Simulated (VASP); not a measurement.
# La2Pt2O7 (Fd-3m) in VASP: electric field gradients with r2SCAN

Aim: the electric field gradients of La2Pt2O7 with r2SCAN.

Everything below comes from runs of VASP 6.6.1. Logs are shortened: lines on timing, memory, paths and dates and some standing lists are left out, and cuts for length are marked.

### 1 The cell of the first run

Symmetry: Fd-3m, No. 227, cubic system. Conventional cell: a = 10.543 Å, b = 10.543 Å, c = 10.543 Å, α = 90.00°, β = 90.00°, γ = 90.00°. La (site symmetry -3m) has 8 O at 2.28 to 2.57 Å within 3.0 Å. Pt (site symmetry -3m) has 6 O at 2.05 Å within 2.7 Å. Within 2.8 Å of O (site symmetry 2mm) lie 2 Pt at 2.05 Å and 2 La at 2.57 Å and 4 O at 2.71 Å. Within 3.1 Å of O (site symmetry -43m) lie 4 La at 2.28 Å and 6 O at 3.09 Å.

### 2 Electric field gradients, r2SCAN

POSCAR

```
La2Pt2O7
1.0
    0.0000000000      5.2717452100      5.2717452100
    5.2717452100      0.0000000000      5.2717452100
    5.2717452100      5.2717452100      0.0000000000
La Pt O
4 4 14
Direct
    0.6250000000      0.1250000000      0.1250000000
    0.1250000000      0.1250000000      0.1250000000
    0.1250000000      0.6250000000      0.1250000000
    0.1250000000      0.1250000000      0.6250000000
    0.6250000000      0.6250000000      0.1250000000
    0.6250000000      0.6250000000      0.6250000000
    0.6250000000      0.1250000000      0.6250000000
    0.1250000000      0.6250000000      0.6250000000
    0.7067405500      0.2932594500      0.2932594500
    0.7067405500      0.7067405500      0.2932594500
    0.2932594500      0.7067405500      0.2932594500
    0.0000000000      0.0000000000      0.0000000000
    0.7067405500      0.2932594500      0.7067405500
    0.9567405500      0.5432594500      0.5432594500
    0.2932594500      0.7067405500      0.7067405500
    0.5432594500      0.9567405500      0.5432594500
    0.2500000000      0.2500000000      0.2500000000
    0.9567405500      0.5432594500      0.9567405500
    0.5432594500      0.5432594500      0.9567405500
    0.9567405500      0.9567405500      0.5432594500
    0.5432594500      0.9567405500      0.9567405500
    0.2932594500      0.2932594500      0.7067405500
```

INCAR.step1

```
PREC     = Accurate       # precision mode
ENCUT    = 520            # plane-wave cutoff, eV
ISMEAR   = -1             # smearing method
SIGMA    = 0.02           # smearing width, eV
LREAL    = Auto         
LASPH    = True           # aspherical terms in the spheres
NELM     = 100            # most SCF steps
NBANDS   = 101            # bands
GGA      = PE             # functional
ALGO     = Normal         # electronic algorithm
EDIFF    = 1E-4           # SCF threshold, eV
LWAVE    = True           # write WAVECAR
LCHARG   = False          # write CHGCAR
```

INCAR.step2

```
PREC     = Accurate       # precision mode
ENCUT    = 520            # plane-wave cutoff, eV
EDIFF    = 1E-8           # SCF threshold, eV
ISMEAR   = -1             # smearing method
SIGMA    = 0.02           # smearing width, eV
LREAL    = Auto         
LASPH    = True           # aspherical terms in the spheres
NELM     = 100            # most SCF steps
ALGO     = Normal         # electronic algorithm
ISIF     = 2              # what is computed and relaxed
LWAVE    = False          # write WAVECAR
LCHARG   = False          # write CHGCAR
METAGGA  = R2SCAN         # meta-GGA
LMIXTAU  = True         
LEFG     = True         
NBANDS   = 101            # bands
ISTART   = 1
```

KPOINTS

```
regular mesh
0
Gamma
  4 4 4
```

Potentials or basis: VASP PAW PBE potentials, release 64 (La, Pt, O).

Run with:

```
> cat potpaw_PBE.64/La/POTCAR potpaw_PBE.64/Pt/POTCAR potpaw_PBE.64/O/POTCAR > POTCAR
> cp INCAR.step1 INCAR
> mpirun -np 1 vasp_std > vasp.out
> cp INCAR.step2 INCAR
> mpirun -np 1 vasp_std > vasp.out
```

OUTCAR:

```text
PREC = Accurate
   ENCUT = 520
   EDIFF = 1E-8
   ISMEAR = -1
   LREAL = Auto
   LASPH = True
   NELM = 100
   ISIF = 2
   METAGGA = R2SCAN
   ISTART = 1

 ion  position               nearest neighbor table
   1  0.625  0.125  0.125-  12 2.28  17 2.28  16 2.57  13 2.57   9 2.57  10 2.57  19 2.57  21 2.57

   2  0.125  0.125  0.125-  12 2.28  17 2.28   9 2.57  11 2.57  18 2.57  20 2.57  21 2.57  22 2.57

   3  0.125  0.625  0.125-  12 2.28  17 2.28  15 2.57  14 2.57  10 2.57  11 2.57  18 2.57  19 2.57
[... 7 lines left out ...]
   9  0.707  0.293  0.293-   5 2.05   7 2.05   1 2.57   2 2.57
  10  0.707  0.707  0.293-   6 2.05   5 2.05   1 2.57   3 2.57
  11  0.293  0.707  0.293-   5 2.05   8 2.05   2 2.57   3 2.57
  12  0.000  0.000  0.000-   2 2.28   1 2.28   3 2.28   4 2.28
  13  0.707  0.293  0.707-   6 2.05   7 2.05   1 2.57   4 2.57
  14  0.957  0.543  0.543-   6 2.05   8 2.05   3 2.57   4 2.57
  15  0.293  0.707  0.707-   6 2.05   8 2.05   3 2.57   4 2.57
  16  0.543  0.957  0.543-   6 2.05   7 2.05   1 2.57   4 2.57
  17  0.250  0.250  0.250-   2 2.28   1 2.28   3 2.28   4 2.28
  18  0.957  0.543  0.957-   5 2.05   8 2.05   2 2.57   3 2.57
  19  0.543  0.543  0.957-   6 2.05   5 2.05   1 2.57   3 2.57
  20  0.957  0.957  0.543-   7 2.05   8 2.05   2 2.57   4 2.57
  21  0.543  0.957  0.957-   5 2.05   7 2.05   1 2.57   2 2.57
  22  0.293  0.293  0.707-   7 2.05   8 2.05   2 2.57   4 2.57

  LATTYP: Found a face centered cubic cell.
 ALAT       =    10.5434904200

  Lattice vectors:

 A1 = (   0.0000000000,   5.2717452100,   5.2717452100)
 A2 = (   5.2717452100,   0.0000000000,   5.2717452100)
 A3 = (   5.2717452100,   5.2717452100,   0.0000000000)

Analysis of symmetry for initial positions (statically):
=====================================================================
 Subroutine PRICEL returns:
 Original cell was already a primitive cell.

 Routine SETGRP: Setting up the symmetry group for a
 face centered cubic supercell.

 Subroutine GETGRP returns: Found 48 space group operations
 (whereof 24 operations were pure point group operations)
 out of a pool of 48 trial point group operations.

The static configuration has the point symmetry T_d .
 The point group associated with its full space group is O_h .

Analysis of symmetry for dynamics (positions and initial velocities):
[... 983 lines left out ...]

  FORCE on cell =-STRESS in cart. coord.  units (eV):
  Direction    XX          YY          ZZ          XY          YZ          ZX
  --------------------------------------------------------------------------------------
  -------------------------------------------------------------------------------------
  Total        0.4240173      0.4240173      0.4240173      0.0000000     -0.0000000      0.0000000
  in kB        2.3184670      2.3184670      2.3184670      0.0000000     -0.0000000      0.0000000
  external PRESSURE =       2.3184670 kB  Pullay stress =       0.0000000 kB

 VOLUME and BASIS-vectors are now :
 -----------------------------------------------------------------------------
  energy-cutoff  :      520.00
  volume of cell :      293.02
      direct lattice vectors                 reciprocal lattice vectors
     0.000000000  5.271745210  5.271745210    -0.094845251  0.094845251  0.094845251
     5.271745210  0.000000000  5.271745210     0.094845251 -0.094845251  0.094845251
     5.271745210  5.271745210  0.000000000     0.094845251  0.094845251 -0.094845251

 POSITION                                       TOTAL-FORCE (eV/Angst)
 -----------------------------------------------------------------------------------
      1.31794      3.95381      3.95381        -0.000000     -0.000000     -0.000000
      1.31794      1.31794      1.31794        -0.000000     -0.000000     -0.000000
      3.95381      1.31794      3.95381        -0.000000     -0.000000     -0.000000
      3.95381      3.95381      1.31794        -0.000000     -0.000000     -0.000000
      3.95381      3.95381      6.58968        -0.000000     -0.000000     -0.000000
      6.58968      6.58968      6.58968        -0.000000     -0.000000     -0.000000
[... 14 lines left out ...]
     10.08738      7.90762      7.90762         0.004620     -0.000000      0.000000
      5.27175      5.27175      3.09198        -0.000000     -0.000000     -0.004620
 -----------------------------------------------------------------------------------
    total drift:                                0.000000      0.000000     -0.000000

  FREE ENERGIE OF THE ION-ELECTRON SYSTEM (eV)
  ---------------------------------------------------
  free  energy   TOTEN  =      -455.8031735555 eV

  energy  without entropy=     -455.8031735555  energy(sigma->0) =     -455.80317356

 Electric field gradients (V/A^2)
---------------------------------------------------------------------
 ion       V_xx      V_yy      V_zz      V_xy      V_xz      V_yz
---------------------------------------------------------------------
   1       0.000    -0.000    -0.000    81.074    81.074   -81.073
   2      -0.000    -0.000    -0.000   -81.073   -81.073   -81.073
   3      -0.000     0.000    -0.000    81.074   -81.073    81.074
   4      -0.000    -0.000     0.000   -81.073    81.074    81.074
   5       0.000     0.000    -0.000    71.210   -71.210   -71.210
   6      -0.000     0.000    -0.000    71.210    71.210    71.210
[... 14 lines left out ...]
  21      -1.518     0.759     0.759     0.002     0.002  -130.663
  22       0.759     0.759    -1.518  -130.663     0.002     0.002
---------------------------------------------------------------------

 Electric field gradients after diagonalization (V/A^2)
 (convention: |V_zz| > |V_xx| > |V_yy|)
----------------------------------------------------------------------
 ion       V_xx      V_yy      V_zz     asymmetry (V_yy - V_xx)/ V_zz
----------------------------------------------------------------------
   1      81.074    81.073  -162.147       0.000
   2      81.073    81.073  -162.147       0.000
   3      81.074    81.073  -162.147       0.000
   4      81.074    81.073  -162.147       0.000
   5     -71.210   -71.210   142.420       0.000
   6     -71.210   -71.210   142.420       0.000
[... 14 lines left out ...]
  21    -129.904    -1.518   131.422       0.977
  22    -129.904    -1.518   131.422       0.977
----------------------------------------------------------------------

           NMR quadrupolar parameters

 Cq : quadrupolar parameter    Cq=e*Q*V_zz/h
 eta: asymmetry parameters     (V_yy - V_xx)/ V_zz
 Q  : nuclear electric quadrupole moment in mb (millibarn)
----------------------------------------------------------------------
 ion       Cq(MHz)       eta       Q (mb)
----------------------------------------------------------------------
   1      -0.392       0.000       1.000
   2      -0.392       0.000       1.000
   3      -0.392       0.000       1.000
   4      -0.392       0.000       1.000
   5       0.344       0.000       1.000
   6       0.344       0.000       1.000
[... 14 lines left out ...]
  21       0.318       0.977       1.000
  22       0.318       0.977       1.000
----------------------------------------------------------------------
```

It took 38 min on 1 thread of Intel Xeon Platinum 8259CL at 2.50GHz (Skylake/Cascade Lake), shared host; peak memory 0.59 GiB.

Results:

```yaml
Free_energy: -455.8032 eV
Pressure: 0.2 GPa
Largest_force: 0.005 eV/Å
Band_gap_on_the_k_mesh: 1.21 eV (least direct gap 1.56 eV)
Largest_electric_field_gradient_by_atom: La -162.1; Pt +142.4; O +131.4, +0.0 (each value once) V/Å²
```

Forces on the atoms (eV/Å):
```
La   0.000  0.000  0.000
La   0.000  0.000  0.000
La   0.000  0.000  0.000
La   0.000  0.000  0.000
Pt   0.000  0.000  0.000
Pt   0.000  0.000  0.000
Pt   0.000  0.000  0.000
Pt   0.000  0.000  0.000
O   -0.005  0.000  0.000
O    0.000  0.000  0.005
O    0.000 -0.005  0.000
O    0.000  0.000  0.000
O    0.000  0.005  0.000
O   -0.005  0.000  0.000
O    0.005  0.000  0.000
O    0.000 -0.005  0.000
O    0.000  0.000  0.000
O    0.000  0.005  0.000
O    0.000  0.000 -0.005
O    0.000  0.000  0.005
O    0.005  0.000  0.000
O    0.000  0.000 -0.005
```

Levels at points of the mesh, in eV from the valence-band top:
```
           k point  band 80  band 81  band 82  band 83  band 84  band 85  band 86  band 87  band 88  band 89
(0.00, 0.00, 0.00)    -1.02    -1.02    -0.36    -0.36    -0.36     1.21     1.21     1.87     1.87     1.87
(0.50, 0.00, 0.00)    -0.86    -0.86    -0.29    -0.29    -0.14     1.65     1.65     2.32     2.46     2.46
(0.50, 0.50, 0.00)    -0.92    -0.86    -0.86     0.00     0.00     1.90     1.90     2.27     2.27     2.81
```

Electric field gradients, principal values (V/Å²):
| atom | least | middle | greatest (by size) |
| --- | --- | --- | --- |
| 1 La | 81.073 | 81.074 | -162.147 |
| 2 La | 81.073 | 81.073 | -162.147 |
| 3 La | 81.073 | 81.074 | -162.147 |
| 4 La | 81.073 | 81.074 | -162.147 |
| 5 Pt | -71.210 | -71.210 | 142.420 |
| 6 Pt | -71.210 | -71.210 | 142.420 |
| 7 Pt | -71.210 | -71.210 | 142.420 |
| 8 Pt | -71.210 | -71.210 | 142.420 |
| 9 O | -1.518 | -129.904 | 131.422 |
| 10 O | -1.517 | -129.906 | 131.424 |
| 11 O | -1.518 | -129.904 | 131.422 |
| 12 O | -0.002 | -0.002 | 0.004 |
| 13 O | -1.517 | -129.906 | 131.424 |
| 14 O | -1.517 | -129.906 | 131.424 |
| 15 O | -1.517 | -129.906 | 131.424 |
| 16 O | -1.517 | -129.906 | 131.424 |
| 17 O | -0.002 | -0.002 | 0.004 |
| 18 O | -1.518 | -129.904 | 131.422 |
| 19 O | -1.517 | -129.906 | 131.424 |
| 20 O | -1.518 | -129.904 | 131.422 |
| 21 O | -1.518 | -129.904 | 131.422 |
| 22 O | -1.518 | -129.904 | 131.422 |

Caveat: without QUAD_EFG the Cq values of the log hold for a quadrupole moment of 1 mb, not for the nuclei; the PAW data sets were made with another functional, which shifts forces and pressure a little; spin-orbit coupling is left out, which moves the levels of the heavy elements. A k mesh can miss the band edges.
